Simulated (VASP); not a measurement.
# SrC2 (I4/mmm) in VASP: a series of runs, part 2 of 2

VASP 6.6.1. Earlier steps stand in the parts before.

### Step 3. G0W0 quasiparticle levels, LDA

Input file POSCAR:

```
SrC2
1.0
   -2.0504760566      2.0504760566      3.4029309370
    2.0504760566     -2.0504760566      3.4029309370
    2.0504760566      2.0504760566     -3.4029309370
Sr C
1 2
Direct
    0.0000000000      0.0000000000      0.0000000000
    0.4079583395      0.4079583395      0.0000000000
    0.5920416605      0.5920416605      0.0000000000
```

Input file INCAR.step1:

```
  PREC = Accurate
  ENCUT = 500
  EDIFF = 1E-8
  ISMEAR = 0
  SIGMA = 0.01
  LREAL = False
  LASPH = True
  NELM = 80
  ALGO = Normal
  LWAVE = True
  LCHARG = False
  GGA = CA
```

Input file INCAR.step2:

```
  PREC = Accurate
  ENCUT = 500
  EDIFF = 1E-8
  ISMEAR = 0
  SIGMA = 0.01
  LREAL = False
  LASPH = True
  NELM = 1
  ALGO = Exact
  LWAVE = True
  LCHARG = False
  GGA = CA
  NBANDS = 224
  LOPTICS = True
  ISTART = 1
```

Input file INCAR.step3:

```
  PREC = Accurate
  ENCUT = 500
  EDIFF = 1E-8
  ISMEAR = 0
  SIGMA = 0.01
  LREAL = False
  LASPH = True
  ALGO = EVGW0
  LWAVE = False
  LCHARG = False
  GGA = CA
  NELMGW = 1
  NBANDS = 224
  ENCUTGW = 140.0
  NOMEGA = 96
  PRECFOCK = Fast
  ISTART = 1
  NBANDSGW = 17
  OMEGAMAX = 20
```

Input file KPOINTS:

```
regular mesh
0
Gamma
  4 4 4
```

Potentials or basis: VASP PAW LDA potentials, release 64 (Sr_sv_GW, C_GW).

The run is started by

```
> cat potpaw_LDA.64/Sr_sv_GW/POTCAR potpaw_LDA.64/C_GW/POTCAR > POTCAR
> cp INCAR.step1 INCAR
> mpirun -np 1 vasp_std > vasp.out
> cp INCAR.step2 INCAR
> mpirun -np 1 vasp_std > vasp.out
> cp INCAR.step3 INCAR
> mpirun -np 1 vasp_std > vasp.out
```

OUTCAR:

```text
PREC = Accurate
   ENCUT = 500
   EDIFF = 1E-8
   ISMEAR = 0
   LREAL = False
   LASPH = True
   GGA = CA
   NELMGW = 1
   ENCUTGW = 140.0
   PRECFOCK = Fast
   ISTART = 1

 ion  position               nearest neighbor table
   1  0.000  0.000  0.000-   2 2.78   3 2.78
   2  0.408  0.408  0.000-   3 1.25   1 2.78
   3  0.592  0.592  0.000-   2 1.25   1 2.78

  LATTYP: Found a body centered tetragonal cell.
 ALAT       =     4.1009521132
 C/A-ratio  =     1.6595809183

  Lattice vectors:

 A1 = (  -2.0504760566,   2.0504760566,   3.4029309370)
 A2 = (   2.0504760566,  -2.0504760566,   3.4029309370)
 A3 = (   2.0504760566,   2.0504760566,  -3.4029309370)

Analysis of symmetry for initial positions (statically):
=====================================================================
 Subroutine PRICEL returns:
 Original cell was already a primitive cell.

 Routine SETGRP: Setting up the symmetry group for a
 body centered tetragonal supercell.

 Subroutine GETGRP returns: Found 16 space group operations
 (whereof 16 operations were pure point group operations)
 out of a pool of 16 trial point group operations.

The static configuration has the point symmetry D_4h.

Analysis of symmetry for dynamics (positions and initial velocities):
=====================================================================
 Subroutine PRICEL returns:
 Original cell was already a primitive cell.

 Routine SETGRP: Setting up the symmetry group for a
 body centered tetragonal supercell.

 Subroutine GETGRP returns: Found 16 space group operations
 (whereof 16 operations were pure point group operations)
 out of a pool of 16 trial point group operations.

The dynamic configuration has the point symmetry D_4h.

 Subroutine INISYM returns: Found 16 space group operations
 (whereof 16 operations are pure point group operations),
 and found     1 'primitive' translations

----------------------------------------------------------------------------------------

                                     Primitive cell

  volume of cell :      57.2298

  direct lattice vectors                    reciprocal lattice vectors
    -2.050476057  2.050476057  3.402930937     0.000000000  0.243845812  0.146932162
     2.050476057 -2.050476057  3.402930937     0.243845812  0.000000000  0.146932162
     2.050476057  2.050476057 -3.402930937     0.243845812  0.243845812  0.000000000

  length of vectors
     4.470888399  4.470888399  4.470888399     0.284692537  0.284692537  0.344850055

  position of ions in fractional coordinates (direct lattice)
     0.000000000  0.000000000  0.000000000
     0.407958339  0.407958339  0.000000000
     0.592041661  0.592041661  0.000000000

  ion indices of the primitive-cell ions
   primitive index   ion index
                 1           1
                 2           2
                 3           3

----------------------------------------------------------------------------------------

 KPOINTS: regular mesh

Automatic generation of k-mesh.
 Grid dimensions read from file:
 generate k-points for:    4    4    4

 Generating k-lattice:

  Cartesian coordinates                     Fractional coordinates (reciprocal lattice)
     0.000000000  0.060961453  0.036733041     0.250000000  0.000000000  0.000000000
     0.060961453  0.000000000  0.036733041     0.000000000  0.250000000  0.000000000
     0.060961453  0.060961453  0.000000000     0.000000000  0.000000000  0.250000000

  Length of vectors
     0.071173134  0.071173134  0.086212514

  Shift w.r.t. Gamma in fractional coordinates (k-lattice)
     0.000000000  0.000000000  0.000000000

 Subroutine IBZKPT returns following result:
 ===========================================

 Found     13 irreducible k-points:

 Following reciprocal coordinates:
            Coordinates               Weight
  0.000000  0.000000  0.000000      1.000000
  0.250000  0.000000 -0.000000      8.000000
  0.500000  0.000000 -0.000000      4.000000
  0.250000  0.250000 -0.000000      8.000000
  0.500000  0.250000  0.000000     16.000000
 -0.250000  0.250000  0.000000      4.000000
  0.500000  0.500000 -0.000000      2.000000
  0.250000  0.250000  0.250000      2.000000
 -0.250000  0.250000  0.250000      4.000000
  0.500000  0.500000  0.250000      4.000000
 -0.250000  0.500000  0.250000      8.000000
 -0.250000 -0.250000  0.250000      2.000000
  0.500000  0.500000  0.500000      1.000000
   k-points           NKPTS =     13   k-points in BZ     NKDIM =     64   number of bands    NBANDS=    224
   number of dos      NEDOS =    301   number of ions     NIONS =      3
   total plane-waves  NPLWV =  46656
   dimension x,y,z NGX =    36 NGY =   36 NGZ =   36
   dimension x,y,z NGXF=    72 NGYF=   72 NGZF=   72
   ions per type =               1   2
   NGX,Y,Z   is equivalent  to a cutoff of  13.39, 13.39, 13.39 a.u.
   NGXF,Y,Z  is equivalent  to a cutoff of  26.77, 26.77, 26.77 a.u.
 SYSTEM =  unknown system
   PREC   = accura    normal or accurate (medium, high low for compatibility)
   ISTART =      1    job   : 0-new  1-cont  2-samecut
   ICHARG =      0    charge: 1-file 2-atom 10-const
   ISPIN  =      1    spin polarized calculation?
   LNONCOLLINEAR =      F non collinear calculations
   LSORBIT =      F    spin-orbit coupling
   LASPH  =      T    aspherical Exc in radial PAW
   ENCUT  =  500.0 eV  36.75 Ry    6.06 a.u.   8.15  8.15  8.15*2*pi/ulx,y,z
   NELM   =     60;   NELMIN=  2; NELMDL=  0     # of ELM steps
   EDIFF  = 0.1E-07   stopping-criterion for ELM
   LREAL  =      F    real-space projection
   EDIFFG = 0.1E-06   stopping-criterion for IOM
   NSW    =      0    number of steps for IOM
   IBRION =     -1    ionic relax: 0-MD 1-quasi-New 2-CG
   NFREE  =      0    steps in history (QN), initial steepest desc. (CG)
   ISIF   =      0    stress and relaxation
   ISYM   =      3    0-nonsym 1-usesym 2-fastsym
   POTIM  = 0.5000    time-step for ionic-motion
   TEBEG  =    0.0;   TEEND  =   0.0 temperature during run
   PSTRESS=    0.0 pullay stress
   NELECT =      18.0000    total number of electrons
   NUPDOWN=      -1.0000    fix difference up-down
   EMIN   =  10.00;   EMAX   =-10.00  energy-range for DOS
   EFERMI =   0.00;   METHOD = LEGACY
   ISMEAR =     0;   SIGMA  =   0.01  broadening in eV -4-tet -1-fermi 0-gaus
   EFERMI_NEDOS =   21; number of points for ismear=-14 and -15
   IALGO  =     38    algorithm
   IMIX   =      4    mixing-type and parameters
     AMIX     =   0.40;   BMIX     =  1.00
     AMIX_MAG =   1.60;   BMIX_MAG =  1.00
  volume/ion in A,a.u.               =      19.08       128.74
  Fermi-wavevector in a.u.,A,eV,Ry     =   1.113332  2.103893 16.864542  1.239509
  Thomas-Fermi vector in A             =   2.249916
   LORBIT       =      0    0 simple, 1 ext, 2 COOP (PROOUT), +10 PAW based schemes
   GGA     = CA    functional components
   LHFCALC =     T    Hartree Fock is set to
   PRECFOCK=fast      Normal, Fast or Accurate (Low or Medium for compatibility)
   ENCUT4O =  -1.0   cutoff for four orbital integrals eV
   NKREDX  =     1    reduce k-point grid by
   NKREDY  =     1    reduce k-point grid by
   NKREDZ  =     1    reduce k-point grid by
   AEXX    =    1.0000 exact exchange contribution
   HFSCREEN=    0.0000 screening length (either q_TF or 0.3 A-1)
   HFSCREENC=   0.0000 screening length for correlation (either q_TF or 0.3 A-1)
   ENCUTFOCK=  -1.0 apply spherical cutoff to Coloumb kernel
   IVDW    =     0    specifies the selected vdW correction
   LEPSILON=     F    determine dielectric tensor
   LRPA    =     F    only Hartree local field effects (RPA)
   LRPAFORCE           =     F    calculate RPA forces
   ENCUTGW             = 140.0    cutoff for response function in eV
   ENCUTGWSOFT         = 112.0    soft cutoff for Coulomb kernel in GW response function in eV
   ENCUTLF             =  -1.0    cutoff for local field effects
   NELMGW              =     1    number of iterations in solving QP/BSE equation
   NELMHF              =     1    number of iterations in the inner HF iteration
   NKREDLFX            =     1    NKREDLFY  =   1   NKREDLFZ  =   1
 non-spin polarized calculation
 Gauss-broadening in eV      SIGMA  =   0.01
  energy-cutoff  :      500.00
  volume of cell :       57.23
 maximum number of plane-waves:      1484
 NGX is ok and might be reduce to    36
  NGX = 20; NGY = 20; NGZ = 20
   NGX = 17   NGY = 17   NGZ = 17
 maximum number of plane-waves:       222

 QP shifts <psi_nk| G(iteration)W_0 |psi_nk>: iteration 1
 for sc-GW calculations column KS-energies equals QP-energies in previous step
 and V_xc(KS)=  KS-energies - (<T + V_ion + V_H > + <T+V_H+V_ion>^1  + <V_x>^1)

 k-point   1 :       0.0000    0.0000    0.0000
  band No.  KS-energies  QP-energies   sigma(KS)   V_xc(KS)     V^pw_x(r,r')   Z            occupation Imag(sigma)

      1     -31.6277     -33.0353     -19.6350     -17.4203     -28.9255       0.6355       2.0000       0.7040
      2     -13.7094     -15.9195     -19.5240     -16.6807     -23.0084       0.7773       2.0000       0.1369
      3     -13.7094     -15.9195     -19.5240     -16.6807     -23.0084       0.7773       2.0000       0.1369
      4     -13.6080     -15.8168     -19.5169     -16.6852     -23.0406       0.7800       2.0000       0.1524
      5     -10.9286     -12.5339     -17.5510     -15.4927     -24.4747       0.7799       2.0000       1.4497
      6      -0.8617      -1.8669     -14.0552     -12.6559     -17.2765       0.7184       2.0000       0.1218
[... 9 lines left out ...]
     16      11.1309      11.6365      -5.9564      -6.5763      -1.4225       0.8155       0.0000      -0.3464
     17      11.6740      13.3025     -11.9458     -14.1925      -6.2140       0.7249       0.0000      -0.2557
[... 235 lines left out ...]
      1     -31.6147     -33.0278     -19.6545     -17.4364     -28.9347       0.6371       2.0000       0.7130
      2     -13.8309     -15.9973     -19.1943     -16.3493     -22.8552       0.7615       2.0000       0.2302
      3     -13.7605     -15.9638     -19.4553     -16.6084     -22.9592       0.7739       2.0000       0.1478
      4     -13.7605     -15.9638     -19.4553     -16.6084     -22.9592       0.7739       2.0000       0.1478
      5     -10.7852     -12.3948     -17.7874     -15.7356     -24.6831       0.7845       2.0000       1.3921
      6      -2.1787      -3.2828     -14.3663     -12.7747     -17.9664       0.6937       2.0000       0.1776
[... 9 lines left out ...]
     16       9.6851      11.3111     -10.2161     -12.3200      -5.4508       0.7728       0.0000      -0.1300
     17      11.0395      11.7350      -8.9150      -9.8146      -4.1515       0.7731       0.0000      -0.2776
```

Wall time 11 min (1 thread of AMD EPYC 9R45 (Zen 5), shared host); peak memory 0.83 GiB.

What came out:

```
Quasiparticle gap                                   : 3.41 eV
Least direct quasiparticle gap                      : 4.25 eV
Band gap of the starting levels on the mesh         : 1.54 eV
Least direct gap of the starting levels on the mesh : 2.32 eV
```

Caveat: the k points lie up to 0.45 Å⁻¹ apart; bands, screening cutoff and mesh are small and nothing is extrapolated, so the quasiparticle values aren't converged.
